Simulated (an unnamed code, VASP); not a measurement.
**Al38P12O87 (glassy 76Al2O3-24P2O5 (mol %)): VASP beside the unnamed code**

One calculation is typed for both programs; each brings its own data sets. How far apart do they land? The cell is taken from a series of runs on this material, whose earlier steps may have relaxed, scaled, displaced or heated it; both programs get it as it stands.

Calculated with the unnamed code; plane waves, with VASP 6.6.1 beside it; PBEsol.

## Step 1: Starting point

The cell holds 137 atoms: 38 Al, 12 P and 87 O. Cell: a = 11.638 Å, b = 11.638 Å, c = 11.638 Å, α = 90.0°, β = 90.0°, γ = 90.0°. As first built, before any earlier steps moved the atoms or strained the cell (in the runner's words): 137 atoms (38 Al, 12 P, 87 O) placed at random at 2.77 g/cm^3, melted at 4000 K for 10 ps at fixed volume with the Morse and Coulomb pair potential with partial charges (Pedone, Malavasi, Menziani, Cormack and Segre, J. Phys. Chem. B 110, 11780 (2006)). Quenched from 4000 K to 300 K at 50 K/ps and fixed volume, held 10 ps at zero pressure.

## Step 2: unnamed code: single point, PBEsol

The unnamed code runs on its default PAW (the set named soft_2) files.

A single point takes one fixed geometry, so differences don't come from the geometry; what else differs is listed under the comparison.

The input, input.yaml:

```yaml
crystal:
  lattice:
    - [11.63754, 0.0, 0.0]
    - [0.0, 11.63754, 0.0]
    - [0.0, 0.0, 11.63754]
  atoms:
    - { symbol: Al, position: [0.68525, 0.09248, 0.43801] }
    - { symbol: Al, position: [0.89465, 0.01485, 0.57772] }
    - { symbol: Al, position: [0.09103, 0.4076, 0.34848] }
    - { symbol: Al, position: [0.60936, 0.33222, 0.5407] }
    - { symbol: Al, position: [0.83042, 0.4798, 0.57071] }
    - { symbol: Al, position: [0.09508, 0.09237, 0.14298] }
    - { symbol: Al, position: [0.11238, 0.03036, 0.72269] }
    - { symbol: Al, position: [0.1297, 0.23331, 0.52452] }
    - { symbol: Al, position: [0.89567, 0.45574, 0.02079] }
    - { symbol: Al, position: [0.54104, 0.98312, 0.92344] }
    - { symbol: Al, position: [0.2931, 0.84774, 0.27704] }
    - { symbol: Al, position: [0.50688, 0.21503, 0.32634] }
    - { symbol: Al, position: [0.88496, 0.71022, 0.1482] }
    - { symbol: Al, position: [0.03196, 0.86196, 0.00964] }
    - { symbol: Al, position: [0.32008, 0.08185, 0.59667] }
    - { symbol: Al, position: [0.48884, 0.41737, 0.78433] }
    - { symbol: Al, position: [0.295, 0.1447, 0.33126] }
    - { symbol: Al, position: [0.72444, 0.86329, 0.44756] }
    - { symbol: Al, position: [0.34978, 0.23492, 0.93961] }
    - { symbol: Al, position: [0.1259, 0.26332, 0.86004] }
    - { symbol: Al, position: [0.3765, 0.74236, 0.62674] }
    - { symbol: Al, position: [0.88404, 0.65594, 0.88251] }
    - { symbol: Al, position: [0.21634, 0.01256, 0.92339] }
    - { symbol: Al, position: [0.12717, 0.33196, 0.09434] }
    - { symbol: Al, position: [0.5039, 0.1952, 0.75638] }
    - { symbol: Al, position: [0.73005, 0.86666, 0.73873] }
    - { symbol: Al, position: [0.80258, 0.00479, 0.96906] }
    - { symbol: Al, position: [0.9947, 0.8486, 0.7921] }
    - { symbol: Al, position: [0.86433, 0.25827, 0.60847] }
    - { symbol: Al, position: [0.07944, 0.59344, 0.97335] }
[... 101 atom lines left out ...]
    - { symbol: O, position: [0.68778, 0.94389, 0.87675] }
    - { symbol: O, position: [0.53507, 0.12377, 0.87379] }
    - { symbol: O, position: [0.95606, 0.83126, 0.12869] }
    - { symbol: O, position: [0.10381, 0.57686, 0.63275] }
    - { symbol: O, position: [0.20302, 0.59102, 0.89084] }
    - { symbol: O, position: [0.82301, 0.35857, 0.92319] }
kpoints:
  mp_grid: { grid: [1, 1, 1] }
hamiltonian:
  xc: pbesol
scf:
  occupations: { method: fermi_dirac, width: 0.025 }
output:
  forces: true
```

Command:

```bash
$ dft run input.yaml --threads 4 --pin off --max-ram 8192MiB --backend cpu --events-out ev --progress --plain --runs-dir out
```

Numbers of over 12 decimals in the logs are rounded to 6 here.

Log:

```text
Engine: dft, x86_64-unknown-linux-gnu
Pseudopotentials: kind: paw
Pseudopotential: Al, paw, valence charge 3, recommended cutoff 420 eV (normal), Al.paw
Pseudopotential: P, paw, valence charge 5, recommended cutoff 420 eV (normal), P.paw
Pseudopotential: O, paw, valence charge 6, recommended cutoff 420 eV (normal), O.paw
Functional definition: PBEsol
  exchange = pbesol_x
  correlation = pbesol_c
Crystal: 137 atoms, lattice volume = 1576.099 Å³
Basis set: ecut = 420 eV, 31031 PW (Γ), exchange–correlation on 160×160×160 points (8 copies of the dense FFT grid, shifted against one another)
Bands: 485, of which v1, the nominal top of the filled ones, is band 348 counted from 1 (347 counted from 0)
Symmetry: 1 space group operations
Space group: P1 (ITA 1), of the structure as read, at distance tolerance 1.2e-4 Å
k-points: 1
Non-local potential: Al, projectors of the file, l = 0: 2, l = 1: 2, l = 2: 1
Non-local potential: P, projectors of the file, l = 0: 2, l = 1: 2, l = 2: 2
Non-local potential: O, projectors of the file, l = 0: 2, l = 1: 2, l = 2: 1
PAW form: soft (Blöchl's): semilocal exchange-correlation on the pseudo side does not see the compensation charge
PAW frozen core: Al, regenerated for the run's functional, and the local potential with it (the file was generated under x = pbe(κ = 0.804, μ = 0.219515), c = pbe(β = 0.066725))
PAW frozen core: P, regenerated for the run's functional, and the local potential with it (the file was generated under x = pbe(κ = 0.804, μ = 0.219515), c = pbe(β = 0.066725))
PAW frozen core: O, regenerated for the run's functional, and the local potential with it (the file was generated under x = pbe(κ = 0.804, μ = 0.219515), c = pbe(β = 0.066725))
PAW one-centre angular grid: Al, 110 points (default); XC on 64 Gauss nodes
PAW one-centre angular grid: P, 110 points (default); XC on 64 Gauss nodes
PAW one-centre angular grid: O, 110 points (default); XC on 64 Gauss nodes
Initial density: superposition of atomic densities (neutral atoms: chi_scale 0, normalization atom), corrected by the library's trained network
Initial wavefunctions: pseudopotential atomic-orbital guess
Functional: x = pbesol(κ = 0.804, μ = 0.123457), c = pbesol(β = 0.046)
SCF iter   1: F=—  HF=-77747.738181 eV  |F-HF|=—  |Δ(HF+E_count)|=         —  Δρ=1.23e-2  dr2=1.93e0  ethr=1.77e-3  ⟨swp⟩=7.0  Hψ=2265  notcnv=0  defer=126
preconditioner: auto → Resta (q_TF=auto, 2.381 Å⁻¹)  ε∞=3.3  [insulator: Δε(μ)=3.272 eV  Ē_g=16.119 eV  σ=0.025 eV  W_gap=1.00  n_scr=364 (ndim 8)  ℏωp=24.7 eV  f_vac=0.085  D(μ)=0.00/eV (n_scr^D=0)  ε∞_Penn≈3.3]
SCF iter   2: F=—  HF=-77747.168451 eV  |F-HF|=—  |Δ(HF+E_count)|=   5.70e-1  Δρ=2.12e-3  dr2=5.31e-2  ethr=2.77e-4  ⟨swp⟩=4.0  Hψ=1114  notcnv=0  defer=130
SCF iter   3: F=—  HF=-77747.167188 eV  |F-HF|=—  |Δ(HF+E_count)|=   1.26e-3  Δρ=1.01e-3  dr2=1.84e-2  ethr=7.63e-6  ⟨swp⟩=2.0  Hψ=625  notcnv=0  defer=48
automatic band count: iteration 3 solves 403 bands in place of 485: the levels show a gap, and the empty bands left out lie too high to hold charge; the band table lists the bands solved (type scf.n_extra_bands for more)
SCF iter   4: F=—  HF=-77747.167854 eV  |F-HF|=—  |Δ(HF+E_count)|=   6.66e-4  Δρ=5.07e-4  dr2=3.36e-3  ethr=2.64e-6  ⟨swp⟩=3.0  Hψ=633  notcnv=0  defer=48
SCF iter   5: F=—  HF=-77747.167335 eV  |F-HF|=—  |Δ(HF+E_count)|=   5.19e-4  Δρ=1.24e-4  dr2=2.66e-4  ethr=4.83e-7  ⟨swp⟩=2.0  Hψ=703  notcnv=0  defer=48
SCF iter   6: F=—  HF=-77747.167451 eV  |F-HF|=—  |Δ(HF+E_count)|=   1.16e-4  Δρ=7.68e-5  dr2=7.79e-5  ethr=3.82e-8  ⟨swp⟩=3.0  Hψ=704  notcnv=0  defer=48
SCF iter   7: F=—  HF=-77747.167665 eV  |F-HF|=—  |Δ(HF+E_count)|=   2.14e-4  Δρ=2.10e-5  dr2=6.51e-6  ethr=1.12e-8  ⟨swp⟩=3.0  Hψ=752  notcnv=0  defer=48
SCF iter   8: F=—  HF=-77747.167669 eV  |F-HF|=—  |Δ(HF+E_count)|=   3.39e-6  Δρ=8.01e-6  dr2=1.05e-6  ethr=9.36e-10  ⟨swp⟩=3.0  Hψ=736  notcnv=0  defer=48
SCF iter   9: F=—  HF=-77747.167670 eV  |F-HF|=—  |Δ(HF+E_count)|=   9.05e-7  Δρ=4.50e-6  dr2=2.71e-7  ethr=1.51e-10  ⟨swp⟩=2.0  Hψ=703  notcnv=0  defer=48
SCF iter  10: F=-77747.167670 eV  HF=-77747.167670 eV  |F-HF|=2.80e-8  |Δ(HF+E_count)|=   5.98e-8  Δρ=1.11e-6  dr2=2.29e-8  ethr=1.44e-11  ⟨swp⟩=5.0  Hψ=1515  notcnv=0
SCF 1 converged in 10 iterations: F = -77747.167670 eV  dr2 = 2.29e-8
  greatest PAW one-centre occupation: 0.869 electrons in one spin orbital (limit 2), on the O atom at site 75 (counted from 0), in its partial waves of l = 0
SCF converged after 10 iterations
Free energy (F): -77747.167670 eV
Harris-Foulkes:  -77747.167670 eV  (|F-HF|=2.80e-8)
Internal energy: -77747.167670 eV  (E = F + TS)
E sigma→0 (E₀):  -77747.167670 eV
Fermi energy:    6.584504 eV
--- Per-component energies (eV) ---
  E_band       = -2089.705368
  E_kinetic    = 17443.797341
  E_local      = -42094.472995  (includes V_loc(G=0)·N_el)
  E_nonlocal   = 4970.085357
  E_hartree    = 15556.124733
  E_xc         = -8657.948012
  E_vxc        = -10086.131855  (∫ρ·V_xc dr)
  E_paw        = -37271.140187  (= ΣΔE_a)
  E_vpaw       = -3435.456346  (= ΣTr[D̂ρ^β])
  E_aug_tail   = 0.221004  (compensation charges beyond the density's cutoff)
  E_ewald      = -27698.185394
  E_core_change = 4.350484  (= ΣΔE_core)
  E_smearing   = -0.000000  (= −TS)
  E_closure    = -0.000000  (closes the sum)
  Σ components = -77747.167670   (vs F -77747.167670, Δ=0.00e0)
--- Forces (eV/Å), atoms counted from 1 ---
  atom   1  Al    -1.64547746     0.77396164    -2.55523750
  atom   2  Al     0.03984122     0.18105635    -0.11657219
  atom   3  Al    -0.25368310     0.16723030    -3.81834133
  atom   4  Al    -0.75449030    -0.85720691     0.74594398
  atom   5  Al    -0.24412793     0.35109242     0.88179667
  atom   6  Al     0.21200141    -0.17164913    -0.19453809
  atom   7  Al    -0.25011198    -0.71157971     0.65253208
  atom   8  Al    -0.67926812    -2.08561410     0.33689198
  atom   9  Al     0.26022956    -3.91641127    -0.29725737
  atom  10  Al     0.99529754     1.64726274     0.38943169
  atom  11  Al    -0.00829995     0.80147824     0.34321067
  atom  12  Al     0.68722857     0.26751930    -0.46209842
  atom  13  Al    -1.40099768    -0.68745485    -0.02398595
  atom  14  Al    -0.34348972     1.27373679     0.55658552
  atom  15  Al     1.61074101    -0.07987932     0.52401320
  atom  16  Al     2.17105989    -0.16878270     0.21466340
  atom  17  Al    -0.48108605    -1.56640816    -1.76755656
  atom  18  Al     0.66129618    -0.17311199     0.08397490
  atom  19  Al     0.85070077     0.02882028     1.10192483
  atom  20  Al    -0.64283446    -0.38714912    -0.79306372
  atom  21  Al    -1.28531765    -1.92120468    -0.11148196
  atom  22  Al    -0.92607110     0.41976758    -1.75616720
  atom  23  Al    -0.35132007    -0.29071727     0.58748273
  atom  24  Al    -1.42048696    -0.66388445    -1.33135682
[...]
atom 130  O      1.09610613     0.62597694    -0.71759883
  atom 131  O     -0.16439529     0.63282840    -0.35686425
  atom 132  O      0.31703964    -0.36549763    -0.63305205
  atom 133  O      0.26475149    -1.04068263     1.46630778
  atom 134  O      0.73143156     0.55114052     0.85665058
  atom 135  O      0.88697428    -0.05583467    -1.03065673
  atom 136  O      1.21849460    -0.21564425    -1.01255719
  atom 137  O     -0.52737560     1.14601100     0.55623887
  max |Σ_I F_I| component: 9.36e-5 eV/Å
```

The job ended after 14 s (4 threads of Intel Xeon Platinum 8488C (Sapphire Rapids), shared host; peak memory 2.3 GiB).

The column dr2 measures how far the density is from self-consistency, as an energy; F and HF (Harris–Foulkes) agree once it is small.

## Step 3: VASP: single point, PBEsol

The same cell, functional, mesh and smearing now go to VASP, with its own data sets.

Lines of VASP's logs that name or quote its potential files are left out.

The input, INCAR:

```
SYSTEM = Al38P12O87
PREC = Accurate
ENCUT = 520
EDIFF = 1E-06
NELM = 120
ISMEAR = -1
SIGMA = 0.025
LREAL = Auto
ALGO = Normal
GGA = PS
NBANDS = 443
LORBIT = 11
LWAVE = .FALSE.
LCHARG = .FALSE.
ISIF = 2
LASPH = .TRUE.
GGA_COMPAT = .FALSE.
EFERMI = MIDGAP
```

The input, POSCAR:

```
Al38P12O87
1.0
   11.6375400000      0.0000000000      0.0000000000
    0.0000000000     11.6375400000      0.0000000000
    0.0000000000      0.0000000000     11.6375400000
Al P O
38 12 87
Direct
    0.6852500000      0.0924800000      0.4380100000
    0.8946500000      0.0148500000      0.5777200000
    0.0910300000      0.4076000000      0.3484800000
    0.6093600000      0.3322200000      0.5407000000
    0.8304200000      0.4798000000      0.5707100000
    0.0950800000      0.0923700000      0.1429800000
    0.1123800000      0.0303600000      0.7226900000
    0.1297000000      0.2333100000      0.5245200000
    0.8956700000      0.4557400000      0.0207900000
    0.5410400000      0.9831200000      0.9234400000
    0.2931000000      0.8477400000      0.2770400000
    0.5068800000      0.2150300000      0.3263400000
    0.8849600000      0.7102200000      0.1482000000
    0.0319600000      0.8619600000      0.0096400000
    0.3200800000      0.0818500000      0.5966700000
    0.4888400000      0.4173700000      0.7843300000
    0.2950000000      0.1447000000      0.3312600000
    0.7244400000      0.8632900000      0.4475600000
    0.3497800000      0.2349200000      0.9396100000
    0.1259000000      0.2633200000      0.8600400000
    0.3765000000      0.7423600000      0.6267400000
    0.8840400000      0.6559400000      0.8825100000
    0.2163400000      0.0125600000      0.9233900000
    0.1271700000      0.3319600000      0.0943400000
    0.5039000000      0.1952000000      0.7563800000
    0.7300500000      0.8666600000      0.7387300000
    0.8025800000      0.0047900000      0.9690600000
    0.9947000000      0.8486000000      0.7921000000
    0.8643300000      0.2582700000      0.6084700000
    0.0794400000      0.5934400000      0.9733500000
[... 101 atom lines left out ...]
    0.6877800000      0.9438900000      0.8767500000
    0.5350700000      0.1237700000      0.8737900000
    0.9560600000      0.8312600000      0.1286900000
    0.1038100000      0.5768600000      0.6327500000
    0.2030200000      0.5910200000      0.8908400000
    0.8230100000      0.3585700000      0.9231900000
```

The input, KPOINTS:

```
Automatic mesh
0
Gamma
1 1 1
0 0 0
```

The projector-augmented-wave data sets are Al, P and O (PBE family, release 64).

Command:

```bash
$ export OMP_NUM_THREADS=3
$ mpirun -np 1 vasp_gam
```

Log:

```text
[banner, memory and clock lines left out]
running    1 mpi-ranks, on    1 nodes
[...]
Offloading initialized ...    1 GPUs detected
[...]
|                                                                             |
|               ----> ADVICE to this user running VASP <----                  |
|                                                                             |
|     You enforced a specific xc type in the INCAR file but a different       |
|     [... a line on the potential file left out ...]
|     I HOPE YOU KNOW WHAT YOU ARE DOING!                                     |
|                                                                             |

 LDA part: xc-table for (Slater+PW92), standard interpolation
 POSCAR, INCAR and KPOINTS ok, starting setup
[...]
entering main loop
       N       E                     dE             d eps       ncg     rms          rms(c)
DAV:   1     0.620609401335E+04    0.62061E+04   -0.41660E+05   902   0.156E+03
DAV:   2    -0.647837542261E+03   -0.68539E+04   -0.66324E+04  1089   0.376E+02
DAV:   3    -0.117101660662E+04   -0.52318E+03   -0.51956E+03  1044   0.110E+02
DAV:   4    -0.118124235798E+04   -0.10226E+02   -0.10183E+02  1052   0.167E+01
[...]
DAV:  17    -0.104100675985E+04    0.10894E-04   -0.29413E-04  1060   0.417E-02    0.276E-02
DAV:  18    -0.104100675476E+04    0.50856E-05   -0.76499E-05  1020   0.181E-02    0.154E-02
DAV:  19    -0.104100675547E+04   -0.70698E-06   -0.79279E-06  1020   0.497E-03
   1 F= -.10410068E+04 E0= -.10410068E+04  d E =0.000000E+00
```

Hardware: 1 × NVIDIA H100 80GB HBM3 (shared with other runs) with 1 MPI rank × 3 threads of AMD EPYC 7R13 (Zen 3), shared host.

From OUTCAR (step 3):

```text
  Total       43.3618161     70.6157831     54.6149760     15.0136911     -9.2145463     -2.9654631
  in kB       44.0792793     71.7841896     55.5186336     15.2621072     -9.3670099     -3.0145296
  external PRESSURE =      57.1273675 kB  Pullay stress =       0.0000000 kB

 POSITION                                       TOTAL-FORCE (eV/Angst)
 -----------------------------------------------------------------------------------
      7.97462      1.07624      5.09736        -1.691708      0.744042     -2.571115
[...]
0.62342      8.98581      7.75537        -1.103156      1.746331      1.124577
      9.94789      4.51537      1.73388         0.336328     -0.485863     -0.343162
      7.06934      5.08677      1.01642         0.118865      0.442696      0.407284
      4.04055      5.74115      4.65513        -0.656247      0.722666     -0.455446
      8.68451      6.62525      7.59792         0.329336      0.197560     -0.757755
      1.53522      4.22094      5.49862         0.866561      1.307373      1.968466
      6.72301      2.47100      5.33209         0.728569     -0.636691      1.090325
     11.43249      2.88087      9.96115         1.378517     -0.195986     -0.433899
     10.92602      4.74451      7.52867        -2.233529     -1.696325     -1.757478
      5.11796     10.00095      6.55240         0.237516      0.098463      0.833372
      9.28129      1.45958      6.11879         1.541012      1.045813      1.688683
      2.49614      3.38850     11.31634         0.513474      0.930027      1.002805
[...]
-----------------------------------------------------------------------------------
    total drift:                                0.020057      0.038718      0.017565

  FREE ENERGIE OF THE ION-ELECTRON SYSTEM (eV)
  ---------------------------------------------------
  free  energy   TOTEN  =     -1041.0067554683 eV

  energy  without entropy=    -1041.0067554683  energy(sigma->0) =    -1041.00675547

[... 3 further parts left out ...]
[key lines of the parts left out:]
E-fermi :   5.1741
```

The run ends at a pressure of 5.71 GPa, with forces up to 4.0 eV/Å.

## Step 4: Side by side

Known differences besides the potentials themselves: the cutoff is 420 eV in the unnamed code and 520 eV in VASP (PREC = Accurate, projectors in real space); the unnamed code makes its cores anew for this functional, VASP keeps those of its PBE data sets. Total energies have different zeros and are not compared.

Both answers:

```csv
quantity,unnamed code,VASP,difference
gap on the k mesh (eV),3.423,3.422,+0.002
```

Forces on 10 of the 137 atoms, those with the largest forces and the largest differences (eV/Å; atoms numbered as in POSCAR):

```csv
atom,"unnamed code x, y, z","VASP x, y, z"
Al1,"-1.645, 0.774, -2.555","-1.692, 0.744, -2.571"
Al3,"-0.254, 0.167, -3.818","-0.286, 0.221, -3.898"
Al9,"0.260, -3.916, -0.297","0.211, -3.986, -0.308"
Al25,"-0.334, -2.628, -1.850","-0.342, -2.590, -1.897"
P40,"0.608, -2.062, 3.105","0.572, -2.013, 3.053"
P44,"2.808, -0.577, 0.051","2.720, -0.638, 0.101"
O58,"-3.224, 0.240, -2.111","-3.214, 0.243, -2.093"
O60,"-0.229, 2.302, -0.529","-0.207, 2.402, -0.589"
O81,"-2.193, -1.643, -1.730","-2.234, -1.696, -1.757"
O108,"0.422, 0.686, 0.501","0.367, 0.603, 0.449"
```

The forces differ by 33 meV/Å r.m.s., which is 3.2 % of the r.m.s. force of 1.047 eV/Å (both taken over all components). A gap on the mesh is an upper bound, since the band edges may lie between its points.

## Step 5: What came out

```yaml
r_m_s_force_difference_single_point_pbesol: 3.2 % of the r.m.s. force
```

The r.m.s. force difference is 3.2 % of the r.m.s. force (single point, PBEsol), beyond the 3 % picked in this series as the mark of a large difference. What causes the difference of the single point, PBEsol pair stays open here. How closely two codes agree says nothing of how well the functional describes the real material.

[Lines on the potential files, build, host, timing and source positions are cut from VASP's logs without a mark.]

[Logs are printed without paths, hosts, clocks, repeated set-up lines and the standing remarks that a program may print on its own settings, such as how far it seeks lower states.]

[Hosts, paths, dates, database ids (printed as entryN), source tags and the programs' standing remarks are cut or masked in the printed files.]

[VASP runs that did not converge can be left out without a line of their own.]
